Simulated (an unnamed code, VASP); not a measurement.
# SnS2 (SnS2 monolayer (from P6_3mc)): VASP beside the unnamed code

Aim: how closely do two programs agree when they are given the same cell, functional and k mesh? Of the first pair: The structure shown is the start of the unnamed-code relaxation below; VASP solves that cell, so the two are compared at the walk's first step.

Main program and level: unnamed code; plane waves, with VASP 6.6.1 beside it; LDA.

## Step 1: Set-up

The cell holds 3 atoms: 1 Sn and 2 S. Cell: a = 3.676 Å, b = 3.676 Å, c = 29.644 Å, α = 90.0°, β = 90.0°, γ = 120.0°. Vacuum lies along c. The height across the vacuum is the one that the program set for its solve, not the one typed.

## Step 2: unnamed code: relaxation, LDA

The unnamed code runs on its default PAW (the set named soft_2) files.

The two programs are compared at the cell with which this relaxation starts, whose forces are those of its first step.

File input.yaml:

```yaml
crystal:
  lattice:
    - [3.675847, 0.0, 0.0]
    - [-1.837923, 3.183377, 0.0]
    - [0.0, 0.0, 26.922064]
  atoms:
    - { symbol: Sn, position: [1.0, 1.0, 0.4999935] }
    - { symbol: S, position: [0.3333333, 0.6666667, 0.4457311] }
    - { symbol: S, position: [0.6666667, 0.3333333, 0.5542689] }
  periodic: [true, true, false]
basis:
  ecutwfc: 420
  xc_grid: 2
hamiltonian:
  xc: lda
kpoints:
  mp_grid: { grid: [10, 10, 1] }
scf:
  occupations: { method: fermi_dirac, width: 0.02 }
  max_iter: 60
relax:
  f_tol: 0.005
  max_steps: 60
  cell: {}
output:
  forces: true
checkpoint:
  write: "../cell.run"
  compress: false
  write_wavefunctions: false
  write_every: 100000
```

Launch:

```bash
dft run input.yaml --threads 4 --pin off --max-ram 15073MiB --backend cpu --events-out ev --progress --plain --runs-dir out
```

Numbers of over 12 decimals in the logs are rounded to 6 here.

The log of the run:

```text
Warning: crystal.periodic: the lattice vector that does not repeat stood 0.000° off the slab's normal, 26.922 Å along it as the deck builds it. The run solves the slab on a vector along the normal, 29.644 Å long, with every atom where it was (on the deck's vector they left 24.00 Å outside them, and the widest stretch free of ions among them is 1.46 Å). A fractional position that the run reports is one of the run's ce [...]
Warning: the atoms were moved onto the symmetric positions of the space group found under crystal.symmetry.tolerance 1.0e-5 (fractional; no operation is sought that the atoms, as they stand in a round, miss by more than twice it, and no atom is moved by as much as it), and the run uses the moved positions. Before a round's move an operation carried an atom to 2.33e-4 Å from where it should land, the largest such dist [...]
[...]
SCF iter   2: F=—  HF=-7619.676993 eV  |F-HF|=—  |Δ(HF+E_count)|=   9.81e-4  Δρ=2.48e-4  dr2=2.08e-4  ethr=1.06e-5  ⟨swp⟩=2.0  Hψ=383  notcnv=0
SCF iter   3: F=—  HF=-7619.676948 eV  |F-HF|=—  |Δ(HF+E_count)|=   4.46e-5  Δρ=1.10e-4  dr2=6.53e-5  ethr=8.01e-7  ⟨swp⟩=3.6  Hψ=510  notcnv=0
SCF iter   4: F=—  HF=-7619.676938 eV  |F-HF|=—  |Δ(HF+E_count)|=   9.65e-6  Δρ=4.80e-5  dr2=1.37e-5  ethr=2.51e-7  ⟨swp⟩=2.9  Hψ=385  notcnv=0
SCF iter   5: F=—  HF=-7619.676935 eV  |F-HF|=—  |Δ(HF+E_count)|=   2.79e-6  Δρ=1.38e-5  dr2=4.07e-7  ethr=5.27e-8  ⟨swp⟩=3.1  Hψ=407  notcnv=0
SCF iter   6: F=-7619.676936 eV  HF=-7619.676936 eV  |F-HF|=1.35e-8  |Δ(HF+E_count)|=   8.35e-8  Δρ=3.60e-6  dr2=2.70e-8  ethr=1.15e-9  ⟨swp⟩=6.2  Hψ=1084  notcnv=0
SCF 2 converged in 6 iterations: F = -7619.676936 eV  dr2 = 2.70e-8
  greatest PAW one-centre occupation: 0.995 electrons in one spin orbital (limit 2), on the Sn atom at site 0 (counted from 0), in its partial waves of l = 2
relax step   2: F+E_penalty+E_count = -7619.67693551 eV  Δ(F+E_penalty+E_count) = -1.964e-2 eV  max|allowed force component| = 4.596e-2 eV/Å  Δτ_max = 0.0006 Å  P = -0.080 N/m  Ω = 337.052 Å³  energy of the carried Pulay correction = +5.520e-4 eV  fix = [c, alpha, beta]  reactions: c -0.000 N/m  (6 SCF iters, dr2 threshold 3.00e-7 eV, accepted)
[...]
relax step   3: F+E_penalty+E_count = -7619.67672924 eV  Δ(F+E_penalty+E_count) = +2.063e-4 eV  max|allowed force component| = 7.949e-2 eV/Å  Δτ_max = 0.0154 Å  P = +0.008 N/m  Ω = 334.821 Å³  energy of the carried Pulay correction = +6.795e-4 eV  fix = [c, alpha, beta]  (6 SCF iters, dr2 threshold 1.32e-7 eV, rejected (line search))
[...]
relax step   4: F+E_penalty+E_count = -7619.67739303 eV  Δ(F+E_penalty+E_count) = -4.575e-4 eV  max|allowed force component| = 7.033e-4 eV/Å  Δτ_max = 0.0063 Å  P = +0.001 N/m  Ω = 335.885 Å³  energy of the carried Pulay correction = +6.187e-4 eV  fix = [c, alpha, beta]  reactions: c +0.000 N/m  (8 SCF iters, accepted)
[...]
relax step   5: F+E_penalty+E_count = -7619.67678338 eV  Δ(F+E_penalty+E_count) = +6.096e-4 eV  max|allowed force component| = 1.233e-3 eV/Å  Δτ_max = 0.0000 Å  P = +0.000 N/m  Ω = 335.885 Å³  fix = [c, alpha, beta]  reactions: c +0.000 N/m  stress off target by 4.28e-4 N/m on what of the cell is left free  SCF on the basis re-selected at this cell (its energy is not comparable with the rows above)  (6 SCF iters)
basis re-selected at this cell: Δ(F+E_penalty+E_count) = +6.096e-4 eV, ΔP = -0.001 N/m vs the last step (what re-selecting the basis moved, of the pressure what is left beyond the Pulay correction that the steps carried, after the strain that the cell walked since its last selection, with what the two solves' SCF thresholds leave and, on support functions, any second-order correction that the steps lacked; it is no m [...]
SCF converged after 6 iterations
Free energy (F): -7619.676783 eV
Harris-Foulkes:  -7619.676783 eV  (|F-HF|=1.82e-11)
Internal energy: -7619.676783 eV  (E = F + TS)
E sigma→0 (E₀):  -7619.676783 eV
Fermi energy:    -6.149465 eV
--- Per-component energies (eV) ---
  E_band       = -463.887857
  E_kinetic    = 403.254003
  E_local      = -34135.790876  (includes V_loc(G=0)·N_el)
  E_nonlocal   = 33.360225
  E_hartree    = 16941.533103
  E_xc         = -569.613572
  E_vxc        = -272.146814  (∫ρ·V_xc dr)
  E_paw        = -5138.603069  (= ΣΔE_a)
  E_vpaw       = -375.630692  (= ΣTr[D̂ρ^β])
  E_aug_tail   = 0.000002  (compensation charges beyond the density's cutoff)
  E_ewald      = 14845.452108
  E_core_change = 0.731293  (= ΣΔE_core)
  E_smearing   = -0.000000  (= −TS)
  E_closure    = -0.000000  (closes the sum)
  Σ components = -7619.676783   (vs F -7619.676783, Δ=0.00e0)
--- Forces (eV/Å), atoms counted from 1 ---
  atom   1  Sn     0.00000000    -0.00000000     0.00000000
  atom   2  S     -0.00000000    -0.00000000    -0.00123321
  atom   3  S     -0.00000000     0.00000000     0.00123321
  max |Σ_I F_I| component: 7.40e-17 eV/Å
--- 2D stress c σ (N/m, compression-positive) ---
        0.000428      -0.000000       0.000000
        0.000000       0.000428      -0.000000
        0.000000      -0.000000       0.000000
  P = ½ c Tr σ = 0.0004 N/m
--- Relaxed structure (4 steps of the walk, 3 accepted, 1 SCFs on fresh bases) ---
  F+E_penalty+E_count = -7619.67678338 eV   max|allowed force component| = 1.233e-3 eV/Å   (the final SCF, on the basis selected at the relaxed cell)
  cell:  # Å, volume = 335.8847 Å³
    - [3.617100, -2.840615255869666e-7, 0]
    - [-1.808550, 3.132500, 0]
    - [0, 0, 29.644123]
  atoms:
    - { symbol: Sn, position: [1.0, 1.000000, 0.454086] }
    - { symbol: S, position: [0.333333, 0.666667, 0.404568] }
    - { symbol: S, position: [0.666667, 0.333333, 0.503603] }
```

Run time: 5.8 s. Hardware: 4 threads of Arm Neoverse V2, shared host; peak memory 0.57 GiB.

In the SCF lines HF is the Harris–Foulkes energy and dr2 the Hartree energy of the density residual, in eV; the loop may stop once dr2 is under the threshold and the program's other checks hold. Hψ counts applications of the Hamiltonian.

## Step 3: VASP: single point, LDA, start cell, pair 1

The same cell, functional (in two slightly different forms), mesh and smearing now go to VASP, with its own data sets.

Lines of VASP's logs that name or quote its potential files are left out.

File INCAR:

```
SYSTEM = SnS2
PREC = Accurate
ENCUT = 400
EDIFF = 1E-06
NELM = 120
ISMEAR = -1
SIGMA = 0.02
LREAL = .FALSE.
ALGO = Normal
GGA = CA
NBANDS = 19
LORBIT = 11
LWAVE = .FALSE.
LCHARG = .FALSE.
ISIF = 2
LDIPOL = .TRUE.
IDIPOL = 3
DIPOL = 0.5 0.5 0.454
LVHAR = .TRUE.
LASPH = .TRUE.
GGA_COMPAT = .FALSE.
EFERMI = MIDGAP
NELMDL = -8
```

File POSCAR:

```
SnS2
1.0
    3.6758470000      0.0000000000      0.0000000000
   -1.8379230000      3.1833770000      0.0000000000
    0.0000000000      0.0000000000     29.6441230000
Sn S
1 2
Direct
    0.0000000000      0.0000000000      0.4540857559
    0.3333331903      0.6666665620      0.4048000678
    0.6666668097      0.3333334380      0.5033714102
```

File KPOINTS:

```
Automatic mesh
0
Gamma
10 10 1
0 0 0
```

PAW data sets: Sn_d and S (LDA family, release 64).

Launch:

```bash
mpirun -np 1 vasp_std
```

The log of the run:

```text
[banner, memory and clock lines left out]
running    1 mpi-ranks, on    1 nodes
 distrk:  each k-point on    1 cores,    1 groups
 distr:  one band on    1 cores,    1 groups

 POSCAR found type information on POSCAR SnS
 POSCAR found :  2 types and       3 ions
 LDA part: xc-table for (Slater(with rela. corr.)+CA(PZ))
 , standard interpolation
 POSCAR, INCAR and KPOINTS ok, starting setup
 FFT: planning ... GRIDC
 FFT: planning ... GRID_SOFT
 FFT: planning ... GRID
 WAVECAR not read
 entering main loop
       N       E                     dE             d eps       ncg     rms          rms(c)
DAV:   1     0.173065584148E+03    0.17307E+03   -0.95765E+03   652   0.846E+02
DAV:   2     0.632886386701E+01   -0.16674E+03   -0.16241E+03   706   0.220E+02
DAV:   3    -0.147535143664E+02   -0.21082E+02   -0.21009E+02   660   0.899E+01
DAV:   4    -0.154614069647E+02   -0.70789E+00   -0.70710E+00   791   0.198E+01
DAV:   5    -0.154703174000E+02   -0.89104E-02   -0.89090E-02   814   0.211E+00
DAV:   6    -0.154703929676E+02   -0.75568E-04   -0.75567E-04   778   0.188E-01
DAV:   7    -0.154703963285E+02   -0.33609E-05   -0.33609E-05   847   0.323E-02
DAV:   8    -0.154703963656E+02   -0.37164E-07   -0.37245E-07   647   0.381E-03    0.826E+00
DAV:   9    -0.149766331769E+02    0.49376E+00   -0.10355E+00   810   0.109E+01    0.588E+00
DAV:  10    -0.149398198261E+02    0.36813E-01   -0.43146E-01   689   0.427E+00    0.817E-01
DAV:  11    -0.149258559400E+02    0.13964E-01   -0.77365E-02   742   0.266E+00    0.622E-01
DAV:  12    -0.149258435587E+02    0.12381E-04   -0.45197E-03   592   0.420E-01    0.173E-01
DAV:  13    -0.149258519301E+02   -0.83714E-05   -0.54946E-04   819   0.221E-01    0.101E-01
DAV:  14    -0.149258912606E+02   -0.39330E-04   -0.92059E-05   701   0.655E-02    0.351E-02
DAV:  15    -0.149259175423E+02   -0.26282E-04   -0.74818E-06   808   0.193E-02    0.159E-02
DAV:  16    -0.149259575244E+02   -0.39982E-04   -0.49135E-06   591   0.174E-02    0.701E-03
DAV:  17    -0.149259753720E+02   -0.17848E-04   -0.11078E-06   617   0.471E-03    0.495E-03
DAV:  18    -0.149260197667E+02   -0.44395E-04   -0.59653E-06   512   0.116E-02    0.674E-03
DAV:  19    -0.149260270651E+02   -0.72984E-05   -0.60362E-07   606   0.578E-03    0.430E-03
DAV:  20    -0.149260329644E+02   -0.58993E-05   -0.31001E-07   548   0.349E-03    0.221E-03
DAV:  21    -0.149260347223E+02   -0.17578E-05   -0.50470E-08   564   0.180E-03    0.232E-04
DAV:  22    -0.149260371177E+02   -0.23955E-05   -0.35857E-08   548   0.682E-04    0.801E-04
DAV:  23    -0.149260380866E+02   -0.96889E-06   -0.23799E-08   560   0.554E-04
   1 F= -.14926038E+02 E0= -.14926038E+02  d E =-.288397E-17
```

From OUTCAR (step 3):

```text
ion  position               nearest neighbor table
   1  0.000  0.000  0.454-   3 2.58   3 2.58   2 2.58   2 2.58   3 2.58   2 2.58
   2  0.333  0.667  0.405-   1 2.58   1 2.58   1 2.58
   3  0.667  0.333  0.503-   1 2.58   1 2.58   1 2.58

  LATTYP: Found a hexagonal cell.
 ALAT       =     3.6758470000
 C/A-ratio  =     8.0645693360

 Subroutine GETGRP returns: Found 12 space group operations
 (whereof  6 operations were pure point group operations)

The static configuration has the point symmetry C_3v.
 The point group associated with its full space group is D_3d.

 Found     14 irreducible k-points:

   k-points           NKPTS =     14   k-points in BZ     NKDIM =     14   number of bands    NBANDS=     19

   dimension x,y,z NGX =    24 NGY =   24 NGZ =  196
   dimension x,y,z NGXF=    48 NGYF=   48 NGZF=  392

   ENCUT  =  400.0 eV  29.40 Ry    5.42 a.u.   5.99  5.99 48.34*2*pi/ulx,y,z

   NELECT =      26.0000    total number of electrons

 k-points in reciprocal lattice and weights: Automatic mesh
   0.00000000  0.00000000  0.00000000       0.010
   0.10000000 -0.00000000  0.00000000       0.060
   0.20000000 -0.00000000  0.00000000       0.060
   0.30000000  0.00000000  0.00000000       0.060
   0.40000000  0.00000000  0.00000000       0.060
   0.50000000 -0.00000000  0.00000000       0.030
   0.10000000  0.10000000  0.00000000       0.060
   0.20000000  0.10000000  0.00000000       0.120
   0.30000000  0.10000000  0.00000000       0.120
[...]
0.40000000  0.20000000  0.00000000       0.060
   0.30000000  0.30000000  0.00000000       0.060

 dipolmoment           0.000000      0.000000      0.000014 electrons x Angstroem

 average (electrostatic) potential at core
       1-110.7418       2 -95.4509       3 -95.4509

 E-fermi :  -4.0318

 k-point     1 :       0.0000    0.0000    0.0000
  band No.  band energies     occupation
    ...
      9      -5.5510      2.00000
     10      -5.2786      2.00000
     11      -5.2786      2.00000
     12      -4.8684      2.00000
     13      -4.8684      2.00000
     14      -2.4752      0.00000
     15      -1.1433      0.00000
     16       0.5329      0.00000
     17       0.5329      0.00000
     18       1.8117      0.00000
    ...

 k-point     2 :       0.1000   -0.0000    0.0000
  band No.  band energies     occupation
    ...
      9      -6.0772      2.00000
     10      -5.5933      2.00000
     11      -5.4984      2.00000
     12      -5.2923      2.00000
     13      -4.7784      2.00000
     14      -2.0585      0.00000
     15      -0.6030      0.00000
     16       0.3968      0.00000
     17       0.7842      0.00000
     18       1.8958      0.00000
    ...

 k-point     3 :       0.2000   -0.0000    0.0000
  band No.  band energies     occupation
    ...
      9      -7.3133      2.00000
     10      -6.1272      2.00000
     11      -6.1257      2.00000
     12      -5.3783      2.00000
     13      -4.7803      2.00000
     14      -1.9955      0.00000
     15      -0.1317      0.00000
     16       1.0902      0.00000
     17       1.3269      0.00000
     18       2.0830      0.00000
    ...

  Total       -1.2780138     -1.2780139     -0.4737568     -0.0000002      0.0000000      0.0000000
  in kB       -5.9028538     -5.9028542     -2.1881744     -0.0000009      0.0000000      0.0000000
  external PRESSURE =      -4.6646275 kB  Pullay stress =       0.0000000 kB

  energy-cutoff  :      400.00
  volume of cell :      346.88
      direct lattice vectors                 reciprocal lattice vectors
     3.675847000  0.000000000  0.000000000     0.272046143  0.157065866  0.000000000
    -1.837923000  3.183377000  0.000000000     0.000000000  0.314131817  0.000000000
     0.000000000  0.000000000 29.644123000     0.000000000  0.000000000  0.033733499

 POSITION                                       TOTAL-FORCE (eV/Angst)
 -----------------------------------------------------------------------------------
      0.00000      0.00000     13.46097         0.000000      0.000000     -0.000000
     -0.00000      2.12225     11.99994        -0.000000      0.000000      0.153622
      1.83792      1.06113     14.92200        -0.000000      0.000000     -0.153622
 -----------------------------------------------------------------------------------
    total drift:                                0.000000      0.000000      0.001060

  FREE ENERGIE OF THE ION-ELECTRON SYSTEM (eV)
  ---------------------------------------------------
  free  energy   TOTEN  =       -14.9260380866 eV

  energy  without entropy=      -14.9260380866  energy(sigma->0) =      -14.92603809

 vacuum level on the upper side and lower side of the slab         2.220         2.220

 total charge
# of ion       s       p       d       tot
------------------------------------------
    1        1.037   1.062  10.141  12.239
    2        1.363   2.319   0.000   3.683
    3        1.363   2.319   0.000   3.683
--------------------------------------------------
tot          3.763   5.700  10.141  19.604

[... 3 further parts left out ...]
```

## Step 4: Side by side

Known differences besides the potentials themselves: the two LDA forms differ slightly; the unnamed code cuts the interaction across the vacuum, VASP repeats the sheet with a dipole correction (LDIPOL); the cutoff is 420 eV in the unnamed code and 400 eV in VASP; VASP's log shows a relativistic correction to its local exchange, the unnamed code's none. Total energies have different zeros and are not compared.

Forces (eV/Å; atoms numbered as in POSCAR):

```tsv
atom	unnamed code x, y, z	VASP x, y, z
Sn1	0.000, 0.000, 0.000	0.000, 0.000, 0.000
S2	0.000, 0.000, 0.154	0.000, 0.000, 0.154
S3	0.000, 0.000, -0.154	0.000, 0.000, -0.154
```

The forces differ by 0.4 meV/Å r.m.s., which is 0.5 % of the r.m.s. force of 0.072 eV/Å (both taken over all components). Where the cell holds vacuum, a pressure given here is an average over it and none of the material.

## Step 5: unnamed code: relaxation, LDA

This run makes the geometry at which the two programs are then compared.

The structure compared here is the end of the unnamed-code relaxation.

This is the run of step 2 again, met here at its other cell.

## Step 6: VASP: single point, LDA, relaxed cell, pair 2

The same cell, functional (in two slightly different forms), mesh and smearing now go to VASP, with its own data sets.

INCAR is that of step 3.

File POSCAR:

```
SnS2
1.0
    3.6170996408     -0.0000002841      0.0000000000
   -1.8085495744      3.1325003190      0.0000000000
    0.0000000000      0.0000000000     29.6441231960
Sn S
1 2
Direct
    0.0000000000      0.0000000000      0.4540857417
    0.3333333333      0.6666666667      0.4045683355
    0.6666666667      0.3333333333      0.5036031480
```

KPOINTS is that of step 3.

Launch:

```bash
mpirun -np 1 vasp_std
```

The log of the run:

```text
[... set-up lines as in an earlier step ...]
 entering main loop
       N       E                     dE             d eps       ncg     rms          rms(c)
DAV:   1     0.167738782939E+03    0.16774E+03   -0.97074E+03   644   0.861E+02
DAV:   2     0.552458950586E+01   -0.16221E+03   -0.15658E+03   695   0.218E+02
DAV:   3    -0.149588660521E+02   -0.20483E+02   -0.20421E+02   687   0.886E+01
DAV:   4    -0.154804434378E+02   -0.52158E+00   -0.52098E+00   764   0.172E+01
[...]
DAV:  22    -0.149452574245E+02   -0.34390E-05   -0.88962E-08   559   0.886E-04    0.901E-04
DAV:  23    -0.149452584819E+02   -0.10574E-05   -0.18905E-08   566   0.558E-04    0.280E-04
DAV:  24    -0.149452592708E+02   -0.78891E-06   -0.10102E-08   504   0.553E-04
   1 F= -.14945259E+02 E0= -.14945259E+02  d E =-.337671E-17
```

OUTCAR, selected parts (step 6):

```text
  Total       -0.0148880     -0.0148880     -0.0193605      0.0000000      0.0000000      0.0000000
  in kB       -0.0710161     -0.0710161     -0.0923501      0.0000000      0.0000000      0.0000000
  external PRESSURE =      -0.0781274 kB  Pullay stress =       0.0000000 kB

 POSITION                                       TOTAL-FORCE (eV/Angst)
 -----------------------------------------------------------------------------------
      0.00000      0.00000     13.46097        -0.000000      0.000000      0.000000
      0.00000      2.08833     11.99307        -0.000000     -0.000000     -0.002149
      1.80855      1.04417     14.92887         0.000000      0.000000      0.002149
 -----------------------------------------------------------------------------------
    total drift:                                0.000000      0.000000      0.000080

  FREE ENERGIE OF THE ION-ELECTRON SYSTEM (eV)
  ---------------------------------------------------
  free  energy   TOTEN  =       -14.9452592708 eV

  energy  without entropy=      -14.9452592708  energy(sigma->0) =      -14.94525927

[... 1 part as in an earlier step ...]

[... 2 further parts left out ...]
[key lines of the parts left out:]
E-fermi :  -3.8628
```

## Step 7: Comparison

Compared:

```tsv
quantity	unnamed code	VASP	difference
gap on the k mesh (eV)	1.466	1.486	-0.021
```

A gap on the mesh is an upper bound, since the band edges may lie between its points. Where the cell holds vacuum, a pressure given here is an average over it and none of the material.

## Step 8: What came out

```yaml
r_m_s_force_difference_single_point_lda_start_cell_pair_1: 0.39 meV/Å
difference_in_gap_on_the_k_mesh_single_point_lda_relaxed_cell_pair_2: -0.021 eV
```

In words: The difference in gap on the k mesh is -0.021 eV (single point, LDA, relaxed cell, pair 2), within the 0.08 eV picked in this series as the mark of a large difference. Such differences can come from data sets, numerical settings and the points named under the comparisons, not from the functional's error against experiment.

[Lines on the potential files, build, host, timing and source positions are cut from VASP's logs without a mark.]

[Logs are printed without paths, hosts, clocks, repeated set-up lines and the standing remarks that a program may print on its own settings, such as how far it seeks lower states.]

[Hosts, paths, dates, database ids (printed as entryN), source tags and the programs' standing remarks are cut or masked in the printed files.]

[VASP runs that did not converge can be left out without a line of their own.]
